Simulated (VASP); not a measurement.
# GaNi (Pm-3m) in VASP: notebook

Runs on GaNi. Level: PBE. Tasks: density of states, electric field gradients.

Program: VASP 6.6.1. These are calculated values, not measurements. Logs are shortened: lines on timing, memory, paths and dates and some standing lists are left out, and cuts for length are marked.

## 1. The crystal as given

Symmetry: Pm-3m, No. 221, cubic system. The conventional cell has a = 2.886 Å, b = 2.886 Å, c = 2.886 Å, α = 90.00°, β = 90.00°, γ = 90.00°. Ga (site symmetry m-3m) has 8 Ni at 2.50 Å as nearest neighbours. Around Ni (site symmetry m-3m) lie 8 Ga at 2.50 Å.

## 2. Density of states, PBE, collinear spin, typed start

Contents of POSCAR:

```
GaNi
1.0
    2.8860000000      0.0000000000      0.0000000000
    0.0000000000      2.8860000000      0.0000000000
    0.0000000000      0.0000000000      2.8860000000
Ga Ni
1 1
Direct
    0.0000000000      0.0000000000      0.0000000000
    0.5000000000      0.5000000000      0.5000000000
```

Contents of INCAR.step1:

```
SYSTEM = GaNi
PREC = Accurate
ENCUT = 520
EDIFF = 1E-6
ISMEAR = -1
SIGMA = 0.05
LREAL = .False.
LASPH = .True.
NELM = 150
ALGO = Normal
ISIF = 2
LWAVE = .False.
LCHARG = .True.
ISPIN = 2
MAGMOM = 0 1.5
LMAXMIX = 4
GGA = PE
NBANDS = 22
```

Contents of KPOINTS.step1:

```
regular mesh
0
Gamma
  11 11 11
  0 0 0
```

Contents of INCAR.step2:

```
SYSTEM = GaNi
PREC = Accurate
ENCUT = 520
EDIFF = 1E-6
ISMEAR = -5
SIGMA = 0.05
LREAL = .False.
LASPH = .True.
NELM = 150
ALGO = Normal
ISIF = 2
LWAVE = .False.
LCHARG = .False.
ISPIN = 2
MAGMOM = 0 1.5
LORBIT = 11
LMAXMIX = 4
GGA = PE
NBANDS = 22
NEDOS = 2001
ICHARG = 11
```

Contents of KPOINTS.step2:

```
regular mesh
0
Gamma
  17 17 17
  0 0 0
```

Potentials or basis: VASP PAW PBE potentials, release 64 (Ga_d, Ni).

Command:

```bash
> cat potpaw_PBE.64/Ga_d/POTCAR potpaw_PBE.64/Ni/POTCAR > POTCAR
> cp INCAR.step1 INCAR
> cp KPOINTS.step1 KPOINTS
> mpirun -np 1 vasp_std > vasp.out
> cp INCAR.step2 INCAR
> cp KPOINTS.step2 KPOINTS
> mpirun -np 1 vasp_std > vasp.out
```

OUTCAR:

```text
SYSTEM = GaNi
   PREC = Accurate
   ENCUT = 520
   EDIFF = 1E-6
   ISMEAR = -5
   LREAL = .False.
   LASPH = .True.
   NELM = 150
   ISIF = 2
   ISPIN = 2
   LORBIT = 11
   GGA = PE
   ICHARG = 11

 ion  position               nearest neighbor table
   1  0.000  0.000  0.000-   2 2.50   2 2.50   2 2.50   2 2.50   2 2.50   2 2.50   2 2.50   2 2.50

   2  0.500  0.500  0.500-   1 2.50   1 2.50   1 2.50   1 2.50   1 2.50   1 2.50   1 2.50   1 2.50

  LATTYP: Found a simple cubic cell.
 ALAT       =     2.8860000000

  Lattice vectors:

 A1 = (   2.8860000000,   0.0000000000,   0.0000000000)
 A2 = (   0.0000000000,   2.8860000000,   0.0000000000)
 A3 = (   0.0000000000,   0.0000000000,   2.8860000000)

Analysis of symmetry for initial positions (statically):
=====================================================================
 Subroutine PRICEL returns:
 Original cell was already a primitive cell.

 Routine SETGRP: Setting up the symmetry group for a
 simple cubic supercell.

 Subroutine GETGRP returns: Found 48 space group operations
 (whereof 48 operations were pure point group operations)
 out of a pool of 48 trial point group operations.

The static configuration has the point symmetry O_h .

Analysis of symmetry for dynamics (positions and initial velocities):
=====================================================================
 Subroutine PRICEL returns:
 Original cell was already a primitive cell.

 Routine SETGRP: Setting up the symmetry group for a
 simple cubic supercell.

 Subroutine GETGRP returns: Found 48 space group operations
 (whereof 48 operations were pure point group operations)
 out of a pool of 48 trial point group operations.

The dynamic configuration has the point symmetry O_h .

Analysis of structural, dynamic, and magnetic symmetry:
=====================================================================
 Subroutine PRICEL returns:
 Original cell was already a primitive cell.

 Routine SETGRP: Setting up the symmetry group for a
 simple cubic supercell.

 Subroutine GETGRP returns: Found 48 space group operations
 (whereof 48 operations were pure point group operations)
 out of a pool of 48 trial point group operations.

The overall configuration has the point symmetry O_h .

 Subroutine INISYM returns: Found 48 space group operations
 (whereof 48 operations are pure point group operations),
 and found     1 'primitive' translations

[... 111 lines left out ...]
   ISMEAR =    -5;   SIGMA  =   0.05  broadening in eV -4-tet -1-fermi 0-gaus
   EFERMI_NEDOS =   21; number of points for ismear=-14 and -15
   IALGO  =     38    algorithm
   IMIX   =      4    mixing-type and parameters
     AMIX     =   0.40;   BMIX     =  1.00
     AMIX_MAG =   1.60;   BMIX_MAG =  1.00
  volume/ion in A,a.u.               =      12.02        81.11
  Fermi-wavevector in a.u.,A,eV,Ry     =   1.613198  3.048503 35.407925  2.602409
  Thomas-Fermi vector in A             =   2.708306
   LORBIT       =     11    0 simple, 1 ext, 2 COOP (PROOUT), +10 PAW based schemes
   GGA     = PE    functional components
   LHFCALC =     F    Hartree Fock is set to
   AEXX    =    0.0000 exact exchange contribution
   IVDW    =     0    specifies the selected vdW correction
   LEPSILON=     F    determine dielectric tensor
   LRPA    =     F    only Hartree local field effects (RPA)
 spin polarized calculation
 Fermi weights with tetrahedron method with Bloechl corrections
  energy-cutoff  :      520.00
  volume of cell :       24.04
 maximum number of plane-waves:       663
 NGX is ok and might be reduce to    24

 number of electron      23.0000032 magnetization      -0.0000125

 Free energy of the ion-electron system (eV)
  ---------------------------------------------------
  ext. energy  EPLUGINS =         0.00000000
  ---------------------------------------------------
  free energy    TOTEN  =        -9.08779460 eV

  energy without entropy =       -9.08779460  energy(sigma->0) =       -9.08779460

 E-fermi :   9.5125     XC(G=0): -13.0824

 val. band max:        9.4838688019   @ k =   0.3529   0.3529   0.1176
 cond. band min:       9.4974591555   @ k =   0.2941   0.0588   0.0000
 fundamental gap:      0.0135903536
 Fermi energy:         9.5124754714

 spin component 1

 k-point     1 :       0.0000    0.0000    0.0000
  band No.  band energies     occupation
      1      -5.8148      1.00000
      2      -5.8148      1.00000
      3      -5.4783      1.00000
      4      -5.4783      1.00000
      5      -5.4783      1.00000
      6      -2.7134      1.00000
[... 589 lines left out ...]
     21      33.9358      0.00000
     22      35.4170      0.00000

 [... further k-points ...]

 spin component 2

 k-point     1 :       0.0000    0.0000    0.0000
  band No.  band energies     occupation
      1      -5.8148      1.00000
      2      -5.8148      1.00000
      3      -5.4783      1.00000
      4      -5.4783      1.00000
      5      -5.4783      1.00000
      6      -2.7134      1.00000
[... 589 lines left out ...]
     21      33.9358      0.00000
     22      35.4169      0.00000

 [... further k-points ...]
[... 5 lines left out ...]
  --------------------------------------------------------------------------------------
  -------------------------------------------------------------------------------------
  Total        0.8304546      0.8304546      0.8304546      0.0000000      0.0000000      0.0000000
  in kB       55.3525321     55.3525321     55.3525321      0.0000000      0.0000000      0.0000000
  external PRESSURE =      55.3525321 kB  Pullay stress =       0.0000000 kB

 VOLUME and BASIS-vectors are now :
 -----------------------------------------------------------------------------
  energy-cutoff  :      520.00
  volume of cell :       24.04
      direct lattice vectors                 reciprocal lattice vectors
     2.886000000  0.000000000  0.000000000     0.346500347  0.000000000  0.000000000
     0.000000000  2.886000000  0.000000000     0.000000000  0.346500347  0.000000000
     0.000000000  0.000000000  2.886000000     0.000000000  0.000000000  0.346500347

 POSITION                                       TOTAL-FORCE (eV/Angst)
 -----------------------------------------------------------------------------------
      0.00000      0.00000      0.00000         0.000000      0.000000      0.000000
      1.44300      1.44300      1.44300         0.000000      0.000000      0.000000
 -----------------------------------------------------------------------------------
    total drift:                                0.000000      0.000000     -0.000000

  FREE ENERGIE OF THE ION-ELECTRON SYSTEM (eV)
  ---------------------------------------------------
  free  energy   TOTEN  =        -9.0877946016 eV

  energy  without entropy=       -9.0877946016  energy(sigma->0) =       -9.08779460

 total charge

# of ion       s       p       d       tot
------------------------------------------
    1        0.839   0.870  10.039  11.748
    2        0.433   0.476   8.502   9.411
--------------------------------------------------
tot          1.272   1.346  18.541  21.160

 magnetization (x)

# of ion       s       p       d       tot
------------------------------------------
    1        0.000   0.000   0.000   0.000
    2        0.000   0.000   0.000   0.000
--------------------------------------------------
tot          0.000   0.000   0.000   0.000
```

Wall time 73 s (1 thread of Intel Xeon Platinum 8488C (Sapphire Rapids), shared host); peak memory 0.25 GiB.

Results:

| Item | Value |
| --- | --- |
| Net moment | 0.00 μB per cell |
| Valence electrons inside the program's atomic spheres | Ga 11.75; Ni 9.41 |

Levels at points of the mesh, in eV from the Fermi level:
Spin up:
| k point | band 8 | band 9 | band 10 | band 11 | band 12 | band 13 | band 14 | band 15 |
| --- | --- | --- | --- | --- | --- | --- | --- | --- |
| (0.00, 0.00, 0.00) | -2.92 | -1.43 | -1.43 | -1.43 | 4.93 | 4.93 | 4.93 | 10.55 |
Spin down:
| k point | band 9 | band 10 | band 11 | band 12 | band 13 | band 14 |
| --- | --- | --- | --- | --- | --- | --- |
| (0.00, 0.00, 0.00) | -1.43 | -1.43 | -1.43 | 4.93 | 4.93 | 4.93 |

States per cell in windows of 1 eV (zero at the Fermi level; states under -8 eV left out):
```csv
from (eV),up,down,Ni2_d_down,Ni2_d_up,Ga1_p_down,Ga1_p_up,Ni2_p_down,Ni2_p_up
-8.0,0.22,0.22,0.02,0.02,0.01,0.01,0.02,0.02
-7.0,0.23,0.23,0.05,0.05,0.02,0.02,0.01,0.01
-6.0,0.21,0.21,0.05,0.05,0.04,0.04,0.01,0.01
-5.0,0.41,0.41,0.15,0.15,0.08,0.08,0.03,0.03
-4.0,0.84,0.84,0.46,0.46,0.13,0.13,0.05,0.05
-3.0,1.67,1.67,1.41,1.41,0.06,0.06,0.02,0.02
-2.0,1.84,1.84,1.66,1.66,0.03,0.03,0.02,0.02
-1.0,0.65,0.65,0.50,0.50,0.04,0.04,0.03,0.03
0.0,0.30,0.30,0.16,0.16,0.04,0.04,0.03,0.03
1.0,0.27,0.27,0.10,0.10,0.04,0.04,0.02,0.02
2.0,0.39,0.39,0.12,0.12,0.05,0.05,0.03,0.03
3.0,0.37,0.37,0.08,0.08,0.07,0.07,0.04,0.04
4.0,0.36,0.36,0.07,0.07,0.09,0.09,0.04,0.04
5.0,0.37,0.37,0.06,0.06,0.11,0.11,0.05,0.05
6.0,0.39,0.39,0.06,0.06,0.12,0.12,0.05,0.05
7.0,0.35,0.35,0.05,0.05,0.11,0.11,0.04,0.04
```

Caveat: the starting moments collapsed, and a magnetic state may lie lower; tetrahedron occupations give inexact forces and stress in metals.

## 3. Electric field gradients, PBE, collinear spin, typed start

Contents of INCAR:

```
SYSTEM = GaNi
ALGO = Normal
EDIFF = 1E-8
ENCUT = 520
GGA = PE
ISIF = 2
ISMEAR = -1
ISPIN = 2
LASPH = .True.
LCHARG = .False.
LEFG = .True.
LMAXMIX = 4
LORBIT = 11
LREAL = .False.
LWAVE = .False.
MAGMOM = 0 1.5
NBANDS = 22
NELM = 150
PREC = Accurate
SIGMA = 0.05
```

Contents of KPOINTS:

```
k-points
0
Gamma
  11 11 11
  0 0 0
```

POSCAR is that of step 2.

Potentials or basis: VASP PAW PBE potentials, release 64 (Ga_d, Ni).

Command:

```bash
> cat potpaw_PBE.64/Ga_d/POTCAR potpaw_PBE.64/Ni/POTCAR > POTCAR
> mpirun -np 1 vasp_std > vasp.out
```

OUTCAR:

```text
SYSTEM = GaNi
   EDIFF = 1E-8
   ENCUT = 520
   GGA = PE
   ISIF = 2
   ISMEAR = -1
   ISPIN = 2
   LASPH = .True.
   LORBIT = 11
   LREAL = .False.
   NELM = 150
   PREC = Accurate

 ion  position               nearest neighbor table
   1  0.000  0.000  0.000-   2 2.50   2 2.50   2 2.50   2 2.50   2 2.50   2 2.50   2 2.50   2 2.50

   2  0.500  0.500  0.500-   1 2.50   1 2.50   1 2.50   1 2.50   1 2.50   1 2.50   1 2.50   1 2.50

  LATTYP: Found a simple cubic cell.
 ALAT       =     2.8860000000

  Lattice vectors:

 A1 = (   2.8860000000,   0.0000000000,   0.0000000000)
 A2 = (   0.0000000000,   2.8860000000,   0.0000000000)
 A3 = (   0.0000000000,   0.0000000000,   2.8860000000)

Analysis of symmetry for initial positions (statically):
=====================================================================
 Subroutine PRICEL returns:
 Original cell was already a primitive cell.

 Routine SETGRP: Setting up the symmetry group for a
 simple cubic supercell.

 Subroutine GETGRP returns: Found 48 space group operations
 (whereof 48 operations were pure point group operations)
 out of a pool of 48 trial point group operations.

The static configuration has the point symmetry O_h .

Analysis of symmetry for dynamics (positions and initial velocities):
=====================================================================
 Subroutine PRICEL returns:
 Original cell was already a primitive cell.

 Routine SETGRP: Setting up the symmetry group for a
 simple cubic supercell.

 Subroutine GETGRP returns: Found 48 space group operations
 (whereof 48 operations were pure point group operations)
 out of a pool of 48 trial point group operations.

[... 1385 lines left out ...]
  -------------------------------------------------------------------------------------
  Total        0.8657229      0.8657229      0.8657229     -0.0000000     -0.0000000     -0.0000000
  in kB       57.7032783     57.7032783     57.7032783     -0.0000000     -0.0000000     -0.0000000
  external PRESSURE =      57.7032783 kB  Pullay stress =       0.0000000 kB

 VOLUME and BASIS-vectors are now :
 -----------------------------------------------------------------------------
  energy-cutoff  :      520.00
  volume of cell :       24.04
      direct lattice vectors                 reciprocal lattice vectors
     2.886000000  0.000000000  0.000000000     0.346500347  0.000000000  0.000000000
     0.000000000  2.886000000  0.000000000     0.000000000  0.346500347  0.000000000
     0.000000000  0.000000000  2.886000000     0.000000000  0.000000000  0.346500347

 POSITION                                       TOTAL-FORCE (eV/Angst)
 -----------------------------------------------------------------------------------
      0.00000      0.00000      0.00000         0.000000      0.000000      0.000000
      1.44300      1.44300      1.44300         0.000000      0.000000      0.000000
 -----------------------------------------------------------------------------------
    total drift:                                0.000000      0.000000     -0.000000

  FREE ENERGIE OF THE ION-ELECTRON SYSTEM (eV)
  ---------------------------------------------------
  free  energy   TOTEN  =        -9.0948918354 eV

  energy  without entropy=       -9.0896948746  energy(sigma->0) =       -9.09229335

 Electric field gradients (V/A^2)
---------------------------------------------------------------------
 ion       V_xx      V_yy      V_zz      V_xy      V_xz      V_yz
---------------------------------------------------------------------
   1      -0.000     0.000    -0.000    -0.000    -0.000     0.000
   2      -0.000    -0.000     0.000     0.000     0.000     0.000
---------------------------------------------------------------------

 Electric field gradients after diagonalization (V/A^2)
 (convention: |V_zz| > |V_xx| > |V_yy|)
----------------------------------------------------------------------
 ion       V_xx      V_yy      V_zz     asymmetry (V_yy - V_xx)/ V_zz
----------------------------------------------------------------------
   1      -0.000    -0.000     0.000       0.143
   2      -0.000    -0.000     0.000       0.116
----------------------------------------------------------------------

           NMR quadrupolar parameters

 Cq : quadrupolar parameter    Cq=e*Q*V_zz/h
 eta: asymmetry parameters     (V_yy - V_xx)/ V_zz
 Q  : nuclear electric quadrupole moment in mb (millibarn)
----------------------------------------------------------------------
 ion       Cq(MHz)       eta       Q (mb)
----------------------------------------------------------------------
   1       0.000       0.143       1.000
   2       0.000       0.116       1.000
----------------------------------------------------------------------

 total charge

# of ion       s       p       d       tot
------------------------------------------
    1        0.839   0.870  10.039  11.748
    2        0.433   0.476   8.503   9.412
--------------------------------------------------
tot          1.273   1.346  18.542  21.160

 magnetization (x)

# of ion       s       p       d       tot
------------------------------------------
    1        0.000  -0.000  -0.000  -0.000
    2       -0.000  -0.000   0.000   0.000
--------------------------------------------------
tot         -0.000  -0.000   0.000   0.000
```

OSZICAR:

```text
N       E                     dE             d eps       ncg     rms          rms(c)
DAV:   1     0.112643140808E+03    0.11264E+03   -0.10573E+04  5768   0.190E+03
DAV:   2    -0.811032939679E+00   -0.11345E+03   -0.10699E+03  5030   0.314E+02
DAV:   3    -0.965520069208E+01   -0.88442E+01   -0.87580E+01  5666   0.768E+01
DAV:   4    -0.977629610429E+01   -0.12110E+00   -0.12104E+00  5676   0.934E+00
DAV:   5    -0.977903654133E+01   -0.27404E-02   -0.27404E-02  6182   0.131E+00    0.108E+01
DAV:   6    -0.109595657262E+02   -0.11805E+01   -0.16290E+01  5782   0.482E+01    0.123E+01
DAV:   7    -0.910558569162E+01    0.18540E+01   -0.50391E+00  5756   0.336E+01    0.169E+00
DAV:   8    -0.910442650942E+01    0.11592E-02   -0.15199E-01  7268   0.412E+00    0.102E+00
DAV:   9    -0.909540040607E+01    0.90261E-02   -0.21190E-02  6434   0.166E+00    0.446E-01
DAV:  10    -0.909499401767E+01    0.40639E-03   -0.21569E-03  7358   0.528E-01    0.117E-01
DAV:  11    -0.909488563170E+01    0.10839E-03   -0.28078E-04  6990   0.180E-01    0.416E-02
DAV:  12    -0.909489123763E+01   -0.56059E-05   -0.34371E-05  7468   0.744E-02    0.189E-02
DAV:  13    -0.909489270515E+01   -0.14675E-05   -0.42433E-06  7156   0.234E-02    0.127E-02
DAV:  14    -0.909489197410E+01    0.73105E-06   -0.52420E-07  7242   0.841E-03    0.113E-03
DAV:  15    -0.909489190164E+01    0.72465E-07   -0.16632E-08  4720   0.105E-03    0.553E-04
DAV:  16    -0.909489185629E+01    0.45346E-07   -0.30390E-09  3232   0.622E-04    0.294E-04
DAV:  17    -0.909489183836E+01    0.17928E-07   -0.10176E-09  2902   0.321E-04    0.718E-05
DAV:  18    -0.909489183536E+01    0.29981E-08   -0.35428E-10  2758   0.139E-04
   1 F= -.90948918E+01 E0= -.90922934E+01  d E =-.519696E-02  mag=    -0.0000
```

Wall time 37 s (1 thread of Intel Xeon Platinum 8488C (Sapphire Rapids), shared host); peak memory 0.18 GiB.

What came out:

- Free energy: -9.0949 eV
- Pressure: 5.8 GPa
- Band gap on the k mesh: none (metal or under the smearing width)
- Net moment: 0.00 μB per cell
- Valence electrons inside the program's atomic spheres: Ga 11.75; Ni 9.41

Levels at points of the mesh, in eV from the Fermi level:
Spin up:
```csv
k point,band 8,band 9,band 10,band 11,band 12,band 13,band 14,band 15
"(0.00, 0.00, 0.00)",-2.88,-1.39,-1.39,-1.39,4.97,4.97,4.97,10.60
```
Spin down:
```csv
k point,band 7,band 8,band 9,band 10,band 11,band 12,band 13,band 14,band 15,band 16
"(0.00, 0.00, 0.00)",-2.88,-2.88,-1.39,-1.39,-1.39,4.97,4.97,4.97,10.60,10.60
```

Electric field gradients, principal values (V/Å²):
| atom | Vxx | Vyy | Vzz |
| --- | --- | --- | --- |
| 1 Ga | 0.000 | 0.000 | 0.000 |
| 2 Ni | 0.000 | 0.000 | 0.000 |

Caveat: the starting moments collapsed, and a magnetic state may lie lower.
